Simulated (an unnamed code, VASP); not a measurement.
# TiClO in two plane-wave programs

Wanted: the spread between two codes on one cell, functional and k mesh. The cell is taken from a series of VASP runs on this material, whose earlier steps may have relaxed, scaled or displaced it; both programs get it as it stands.

Program: the unnamed code. Level of theory: plane waves, with VASP 6.6.1 beside it; band structure at LDA, band structure at r2SCAN and band structure at r2SCAN, DFT+U. Results are calculated unless marked as measured.

In doubt: warnings of the run leave room for a lower electronic state, so energies may not be the lowest and differences between runs may mislead.

## (1) Set-up

It takes space group Pmmn (No. 59, orthorhombic). Conventional cell: a = 3.361 Å, b = 3.786 Å, c = 8.045 Å, α = 90.00°, β = 90.00°, γ = 90.00°. Ti has 4 O at 1.97 to 2.16 Å and 2 Cl at 2.41 Å nearest. Nearest to Cl lie 2 Ti at 2.41 Å. O has 4 Ti at 1.97 to 2.16 Å nearest. Farther neighbours and most contacts between anions are not listed.

Coordinates:

```cif
data_structure
_symmetry_space_group_name_H-M 'P 1'
_symmetry_Int_Tables_number 1
_cell_length_a 3.3610
_cell_length_b 3.7860
_cell_length_c 8.0450
_cell_angle_alpha 90.000
_cell_angle_beta 90.000
_cell_angle_gamma 90.000
_cell_volume 102.37
loop_
_atom_site_label
_atom_site_type_symbol
_atom_site_fract_x
_atom_site_fract_y
_atom_site_fract_z
_atom_site_occupancy
Ti1 Ti 0.50000 0.00000 0.11822 1
Ti2 Ti 0.00000 0.50000 0.88178 1
Cl3 Cl 0.00000 0.00000 0.33215 1
Cl4 Cl 0.50000 0.50000 0.66785 1
O5 O 0.50000 0.50000 0.05143 1
O6 O 0.00000 0.00000 0.94857 1
```

## (2) the unnamed code: band structure, LDA

The unnamed code runs on its default PAW (the set named soft_2) files.

A single point gives forces, pressure and levels at one fixed geometry, so differences don't come from the geometry; what else differs is listed under the comparison.

The input, input.yaml:

```yaml
crystal:
  lattice:
    - [3.361, 0.0, 0.0]
    - [0.0, 3.786, 0.0]
    - [0.0, 0.0, 8.045]
  atoms:
    - { symbol: Ti, position: [0.5, 0.0, 0.1182187641], spin: 1.0 }
    - { symbol: Ti, position: [0.0, 0.5, 0.8817812359], spin: -1.0 }
    - { symbol: Cl, position: [0.0, 0.0, 0.3321543223] }
    - { symbol: Cl, position: [0.5, 0.5, 0.6678456777] }
    - { symbol: O, position: [0.5, 0.5, 0.0514267885] }
    - { symbol: O, position: [0.0, 0.0, 0.9485732115] }
hamiltonian:
  xc: lda
  pseudopotentials: { kind: paw }
magnetization:
  spin_polarized: true
kpoints:
  mp_grid: { grid: [6, 6, 4] }
  band_path:
    path:
      - [0.0, 0.0, 0.0]
      - [0.21429, 0.0, 0.0]
      - [0.42857, 0.0, 0.0]
      - [0.5, 0.07143, 0.0]
      - [0.5, 0.35714, 0.0]
      - [0.5, 0.5, 0.0]
      - [0.28571, 0.5, 0.0]
      - [0.07143, 0.5, 0.0]
      - [0.0, 0.35714, 0.0]
      - [0.0, 0.14286, 0.0]
      - [0.0, 0.0, 0.0]
      - [0.0, 0.0, 0.28571]
      - [0.0, 0.0, 0.5]
      - [0.14286, 0.0, 0.5]
      - [0.35714, 0.0, 0.5]
      - [0.5, 0.07143, 0.5]
      - [0.5, 0.28571, 0.5]
      - [0.5, 0.5, 0.5]
      - [0.35714, 0.5, 0.5]
      - [0.07143, 0.5, 0.5]
      - [0.0, 0.42857, 0.5]
      - [0.0, 0.21429, 0.5]
      - [0.0, 0.5, 0.0]
      - [0.0, 0.5, 0.21429]
      - [0.0, 0.5, 0.42857]
      - [0.5, 0.0, 0.42857]
      - [0.5, 0.0, 0.14286]
      - [0.5, 0.5, 0.0]
      - [0.5, 0.5, 0.21429]
      - [0.5, 0.5, 0.5]
    npoints: 1
scf:
  occupations: { method: gaussian, width: 0.03 }
  n_extra_bands: 12
output:
  forces: true
  stress: true
  eigenvalues: true
```

The run is started by

```
$ dft run input.yaml --threads 4 --pin off --max-ram 9216MiB --backend cpu --events-out ev --progress --plain --runs-dir out
```

Numbers of over 12 decimals in the logs are rounded to 6 here.

The log of the run:

```text
scf.n_extra_bands = 12 over 25 filled bands (N_el = 50.0): the run solves 37 bands
Engine: dft, x86_64-unknown-linux-gnu
Pseudopotentials: kind: paw
Pseudopotential: Ti, paw, valence charge 12, recommended cutoff 420 eV (normal), Ti.paw
Pseudopotential: Cl, paw, valence charge 7, recommended cutoff 420 eV (normal), Cl.paw
Pseudopotential: O, paw, valence charge 6, recommended cutoff 420 eV (normal), O.paw
Functional definition: SPW92
  exchange = slater_x
  correlation = pw_c
Crystal: 6 atoms, lattice volume = 102.371 Å³
Basis set: ecut = 420 eV, 2021 PW (Γ)
Bands: 37, of which v1, the nominal top of the filled ones, is band 25 counted from 1 (24 counted from 0)
Symmetry: 4 space group operations
Space group: Pmm2 (ITA 25), of the structure as read, at distance tolerance 4.7e-5 Å
Magnetic group: BNS 59.408 (UNI 506), of the structure as read, at distance tolerance 4.7e-5 Å
k-points: 48 of 144 (time reversal used)
Non-local potential: Ti, projectors of the file, l = 0: 3, l = 1: 2, l = 2: 3, l = 3: 1
Non-local potential: Cl, projectors of the file, l = 0: 2, l = 1: 2, l = 2: 2
Non-local potential: O, projectors of the file, l = 0: 2, l = 1: 2, l = 2: 1
PAW form: soft (Blöchl's): semilocal exchange-correlation on the pseudo side does not see the compensation charge
PAW frozen core: Ti, regenerated for the run's functional, and the local potential with it (the file was generated under x = pbe(κ = 0.804, μ = 0.219515), c = pbe(β = 0.066725))
PAW frozen core: Cl, regenerated for the run's functional, and the local potential with it (the file was generated under x = pbe(κ = 0.804, μ = 0.219515), c = pbe(β = 0.066725))
PAW frozen core: O, regenerated for the run's functional, and the local potential with it (the file was generated under x = pbe(κ = 0.804, μ = 0.219515), c = pbe(β = 0.066725))
PAW one-centre angular grid: Ti, 590 points (default); XC on 64 Gauss nodes
PAW one-centre angular grid: Cl, 110 points (default); XC on 64 Gauss nodes
PAW one-centre angular grid: O, 110 points (default); XC on 64 Gauss nodes
Initial density: superposition of atomic densities (chi_scale 0.1, normalization cell, long waves kept (reshape's long-wave potential 0.51 eV rms))
Starting moments: Σ|m| = 2 μB on 2 of 6 sites
Starting magnetic order: antiferromagnet; an inversion exchanges its spin sublattices: spin-degenerate at every k-point
Initial wavefunctions: pseudopotential atomic-orbital guess
Functional: x = slater, c = lda
SCF iter   1: F=—  HF=-8111.803141 eV  |F-HF|=—  |Δ(HF+E_count)|=         —  Δρ=4.76e-2 (↑4.76e-2 ↓4.76e-2)  dr2=3.60e1  dr2_m=6.92e-2  M=0.001 μB ∫|m|=2.035 μB  β_m=0.30  ethr=3.10e-3  ⟨swp⟩=6.3  Hψ=15315  notcnv=0  defer=26
Mixer restart at iter 1: flushing history
preconditioner: auto → Kerker (q_TF=auto, 2.421 Å⁻¹)  [metal: Δε(μ)=0.005 eV  Ē_g=10.547 eV  σ=0.030 eV  W_gap=0.10  n_scr=22 (ndim 8)  ℏωp=21.3 eV  f_vac=0.051  D(μ)=7.71/eV (n_scr^D=82)]
spin=Collinear: Kerker preconditioning applied to the charge; magnetization (m = ρ↑ − ρ↓) channel mixes plain (no charge-response kernel on spin).
SCF iter   2: F=—  HF=-8110.648527 eV  |F-HF|=—  |Δ(HF+E_count)|=    1.15e0  Δρ=2.63e-2 (↑2.63e-2 ↓2.63e-2)  dr2=1.53e1  dr2_m=3.72e-2  M=0.001 μB ∫|m|=1.857 μB  β_m=0.48  ethr=3.10e-3  ⟨swp⟩=3.2  Hψ=7553  notcnv=0  defer=298
SCF iter   3: F=—  HF=-8109.036082 eV  |F-HF|=—  |Δ(HF+E_count)|=    1.61e0  Δρ=1.04e-2 (↑1.04e-2 ↓1.04e-2)  dr2=3.66e0  dr2_m=1.15e-2  M=0.000 μB ∫|m|=1.690 μB  β_m=0.62  ethr=3.10e-3  ⟨swp⟩=2.4  Hψ=5858  notcnv=0  defer=298
SCF iter   4: F=—  HF=-8108.251697 eV  |F-HF|=—  |Δ(HF+E_count)|=   7.84e-1  Δρ=6.33e-3 (↑6.33e-3 ↓6.33e-3)  dr2=5.83e-1  dr2_m=1.42e-3  M=-0.000 μB ∫|m|=1.667 μB  β_m=0.81  ethr=3.10e-3  ⟨swp⟩=2.2  Hψ=5526  notcnv=0  defer=278
SCF iter   5: F=—  HF=-8108.152205 eV  |F-HF|=—  |Δ(HF+E_count)|=   9.95e-2  Δρ=3.13e-3 (↑3.13e-3 ↓3.13e-3)  dr2=1.17e-1  dr2_m=5.28e-4  M=0.001 μB ∫|m|=1.670 μB  β_m=0.88  ethr=1.17e-3  ⟨swp⟩=2.7  Hψ=6223  notcnv=0  defer=278
SCF iter   6: F=—  HF=-8108.132846 eV  |F-HF|=—  |Δ(HF+E_count)|=   1.94e-2  Δρ=2.43e-3 (↑2.39e-3 ↓2.43e-3)  dr2=3.52e-2  dr2_m=1.14e-4  M=-0.001 μB ∫|m|=1.667 μB  β_m=0.82  ethr=2.34e-4  ⟨swp⟩=2.3  Hψ=5669  notcnv=0  defer=278
SCF iter   7: F=—  HF=-8108.134413 eV  |F-HF|=—  |Δ(HF+E_count)|=   1.57e-3  Δρ=8.94e-4 (↑8.94e-4 ↓8.94e-4)  dr2=7.90e-3  dr2_m=6.73e-5  M=0.000 μB ∫|m|=1.655 μB  β_m=0.91  ethr=7.04e-5  ⟨swp⟩=2.4  Hψ=6184  notcnv=0  defer=278
SCF iter   8: F=—  HF=-8108.133625 eV  |F-HF|=—  |Δ(HF+E_count)|=   7.88e-4  Δρ=2.84e-4 (↑2.84e-4 ↓2.84e-4)  dr2=2.62e-4  dr2_m=3.11e-5  M=-0.000 μB ∫|m|=1.640 μB  β_m=0.95  ethr=1.58e-5  ⟨swp⟩=2.0  Hψ=4737  notcnv=0  defer=278
SCF iter   9: F=—  HF=-8108.133693 eV  |F-HF|=—  |Δ(HF+E_count)|=   6.76e-5  Δρ=2.51e-4 (↑2.42e-4 ↓2.51e-4)  dr2=1.58e-4  dr2_m=3.51e-5  M=0.000 μB ∫|m|=1.625 μB  β_m=0.98  ethr=5.24e-7  ⟨swp⟩=2.8  Hψ=6013  notcnv=0  defer=278
[...]
SCF 1 converged in 16 iterations: F = -8108.133670 eV  dr2 = 3.33e-8
  greatest PAW one-centre occupation: 0.999 electrons in one spin orbital (limit 2), on the Ti atom at site 0 (counted from 0), in its partial waves of l = 0
Initial density: read from a saved state, or passed on in memory by an earlier SCF of this step, an earlier step, the calling program or the single point that the run made first
Starting moments: Σ|m| = 2 μB on 2 of 6 sites; this step starts from the density that it was given
iter 1 solved again at ethr=8.30e-11 eV; its pass at ethr=2.00e-6 eV (dr2=4.15e-8 eV) is discarded
SCF iter   1: F=—  HF=-8108.133670 eV  |F-HF|=—  |Δ(HF+E_count)|=         —  Δρ=2.52e-6 (↑2.52e-6 ↓2.21e-6)  dr2=3.34e-8  dr2_m=1.73e-9  M=-0.000 μB ∫|m|=1.624 μB  ethr=8.30e-11  ⟨swp⟩=1.0  Hψ=35370  notcnv=0
preconditioner: auto → Kerker (q_TF=auto, 2.421 Å⁻¹)  [metal: Δε(μ)=0.022 eV  Ē_g=10.789 eV  σ=0.030 eV  W_gap=0.38  n_scr=22 (ndim 8)  ℏωp=21.4 eV  f_vac=0.088  D(μ)=7.79/eV (n_scr^D=82)]
spin=Collinear: Kerker preconditioning applied to the charge; magnetization (m = ρ↑ − ρ↓) channel mixes plain (no charge-response kernel on spin).
SCF iter   2: F=—  HF=-8108.188452 eV  |F-HF|=—  |Δ(HF+E_count)|=   5.48e-2  Δρ=3.44e-3 (↑1.81e-3 ↓3.44e-3)  dr2=4.32e-2  dr2_m=2.61e-3  M=-1.985 μB ∫|m|=2.017 μB  ethr=2.00e-6  ⟨swp⟩=1.0  Hψ=16858  notcnv=0
SCF iter   3: F=—  HF=-8108.181924 eV  |F-HF|=—  |Δ(HF+E_count)|=   6.53e-3  Δρ=7.29e-4 (↑4.01e-4 ↓7.29e-4)  dr2=5.53e-4  dr2_m=1.87e-4  M=-1.999 μB ∫|m|=2.040 μB  ethr=2.00e-6  ⟨swp⟩=1.0  Hψ=10562  notcnv=0
SCF iter   4: F=—  HF=-8108.181840 eV  |F-HF|=—  |Δ(HF+E_count)|=   8.34e-5  Δρ=1.31e-4 (↑3.71e-5 ↓1.31e-4)  dr2=4.89e-5  dr2_m=4.04e-6  M=-1.999 μB ∫|m|=2.038 μB  ethr=1.80e-6  ⟨swp⟩=1.0  Hψ=7620  notcnv=0
this SCF's setup event announced max_iter 4: a cap that the engine derives, which gives way to 184 iterations because this look along open shells stands lower than the state that it set out from. From here on the SCF can send more iterations than it announced.
SCF iter   5: F=—  HF=-8108.181838 eV  |F-HF|=—  |Δ(HF+E_count)|=   2.44e-6  Δρ=3.72e-5 (↑9.60e-6 ↓3.72e-5)  dr2=3.48e-6  dr2_m=3.24e-7  M=-1.999 μB ∫|m|=2.038 μB  ethr=1.14e-7  ⟨swp⟩=1.0  Hψ=7488  notcnv=0
SCF iter   6: F=—  HF=-8108.181838 eV  |F-HF|=—  |Δ(HF+E_count)|=   1.22e-7  Δρ=1.25e-5 (↑1.05e-6 ↓1.25e-5)  dr2=4.10e-7  dr2_m=3.54e-8  M=-1.999 μB ∫|m|=2.037 μB  ethr=8.31e-9  ⟨swp⟩=1.0  Hψ=7488  notcnv=0
SCF iter   7: F=—  HF=-8108.181838 eV  |F-HF|=—  |Δ(HF+E_count)|=   1.42e-8  Δρ=3.70e-6 (↑5.06e-7 ↓3.70e-6)  dr2=3.27e-8  dr2_m=3.02e-9  M=-1.999 μB ∫|m|=2.037 μB  ethr=2.00e-10  ⟨swp⟩=1.0  Hψ=7488  notcnv=0
SCF iter   8: F=-8108.181838 eV  HF=-8108.181838 eV  |F-HF|=4.04e-10  |Δ(HF+E_count)|=   1.27e-9  Δρ=4.12e-7 (↑8.54e-8 ↓4.12e-7)  dr2=4.44e-10  dr2_m=4.08e-11  M=-1.999 μB ∫|m|=2.037 μB  ethr=7.83e-11  ⟨swp⟩=1.0  Hψ=7488  notcnv=0
SCF iter   9: F=-8108.181838 eV  HF=-8108.181838 eV  |F-HF|=4.03e-10  |Δ(HF+E_count)|=  2.73e-12  Δρ=4.11e-7 (↑8.40e-8 ↓4.11e-7)  dr2=4.39e-10  dr2_m=4.07e-11  M=-1.999 μB ∫|m|=2.037 μB  ethr=1.00e-12  ⟨swp⟩=1.0  Hψ=8804  notcnv=0
SCF 2 converged in 9 iterations: F = -8108.181838 eV  dr2 = 4.39e-10
  greatest PAW one-centre occupation: 0.999 electrons in one spin orbital (limit 2), on the Ti atom at site 1 (counted from 0), in its partial waves of l = 0
WARN: an SCF from ferromagnetic starting moments (-1.00, -1.00, 0.00, 0.00, 0.00, 0.00 Bohr magnetons, atom by atom) was not made, by what the run has read of turns of its moments that order reads lower: the deck asks for what bars it, or types moments that do (magnetization.spin_polarized, in the input reference, names some of the keys), or the run goes by scf.lower_state_search: light, the default, which as a rule tries one only behind a close that has lost an order of both signs, or on which an open d or half-filled 4f shell of a PAW file has lost a moment that was set nearer to Hund's than to what is left; [rest of the remark cut]
NSCF: frozen V_eff on 30 k-points
SCF converged after 16 iterations
Magnetization: -0.0000 μB (25.0000 up, 25.0000 down)
Absolute magnetization: 1.6232 μB (∫|ρ↑−ρ↓|, with the PAW one-centre terms)
Spin contamination: 0.7042 ħ² per cell (⟨S²⟩ above its minimum at these occupations)
Per-site moments (μB) at R_I (Å): [(0.512424, 0.811712), (-0.512451, 0.811712), (0.00634647, 0.992258), (-0.0063486, 0.992258), (-0.027167, 0.811712), (0.027162, 0.811712)]
Free energy (F): -8108.133670 eV
Harris-Foulkes:  -8108.133670 eV  (|F-HF|=3.09e-8)
Internal energy: -8108.130163 eV  (E = F + TS)
E sigma→0 (E₀):  -8108.131916 eV
Entropy (-TS):   -0.003506 eV (-0.584 meV/atom)
Fermi energy:    7.871642 eV
--- Per-component energies (eV) ---
  E_band       = -528.340985
  E_kinetic    = 1212.975543
  E_local      = -5436.234729  (includes V_loc(G=0)·N_el)
  E_nonlocal   = 182.600947
  E_hartree    = 2297.321907
  E_xc         = -549.486245
  E_vxc        = -671.819319  (∫ρ·V_xc dr)
  E_paw        = -3541.274317  (= ΣΔE_a)
  E_vpaw       = -410.511775  (= ΣTr[D̂ρ^β])
  E_aug_tail   = 0.005511  (compensation charges beyond the density's cutoff)
  E_ewald      = -2275.265507
  E_core_change = 1.226727  (= ΣΔE_core)
  E_smearing   = -0.003506  (= −TS)
  E_closure    = -0.000000  (closes the sum)
  Σ components = -8108.133670   (vs F -8108.133670, Δ=0.00e0)
--- Forces (eV/Å), atoms counted from 1 ---
  atom   1  Ti    -0.00000000     0.00000000    -0.52197806
  atom   2  Ti     0.00000000     0.00000000     0.52165066
  atom   3  Cl    -0.00000000     0.00000000    -0.38535970
  atom   4  Cl     0.00000000     0.00000000     0.38534509
  atom   5  O     -0.00000000     0.00000000     0.00368586
  atom   6  O      0.00000000     0.00000000    -0.00347736
  max |Σ_I F_I| component: 1.34e-4 eV/Å
--- Stress (GPa, compression-positive) ---
       -8.993744       0.000000      -0.000000
        0.000000      -4.912039       0.000000
       -0.000000       0.000000      -5.525902
  P = ⅓ Tr σ = -6.4772 GPa (-64.772 kbar)
--- Band table (eV; the first three rows and the last of 96) ---
  k-point 0 ↑: bands = [... 21 lower, 3.8704, 3.9584, 4.2248, 7.3111, 7.4415, 8.0222, 8.6451, 9.0773, ... 8 higher]
  k-point 1 ↑: bands = [... 21 lower, 3.6616, 3.9478, 4.1754, 7.3275, 7.4416, 8.0240, 8.6449, 9.0558, ... 8 higher]
  k-point 2 ↑: bands = [... 21 lower, 3.7143, 3.9350, 4.1113, 7.3440, 7.4417, 8.0249, 8.6447, 9.0356, ... 8 higher]
  k-point 47 ↓: bands = [... 21 lower, 2.8945, 3.5100, 3.5171, 7.8368, 8.2057, 8.2411, 8.5838, 9.1094, ... 8 higher]
```

Elapsed: 32 s, on 4 threads of Intel Xeon Platinum 8488C (Sapphire Rapids), shared host; peak memory 1.1 GiB; 2.1 min of CPU time.

(Continued in part 2 of 3.)

[Lines on the potential files, build, host, timing and source positions are cut from VASP's logs without a mark.]

[Logs are printed without paths, hosts, clocks, repeated set-up lines and the standing remarks that a program may print on its own settings, such as how far it seeks lower states.]

[Hosts, paths, dates, database ids (printed as entryN), source tags and the programs' standing remarks are cut or masked in the printed files.]
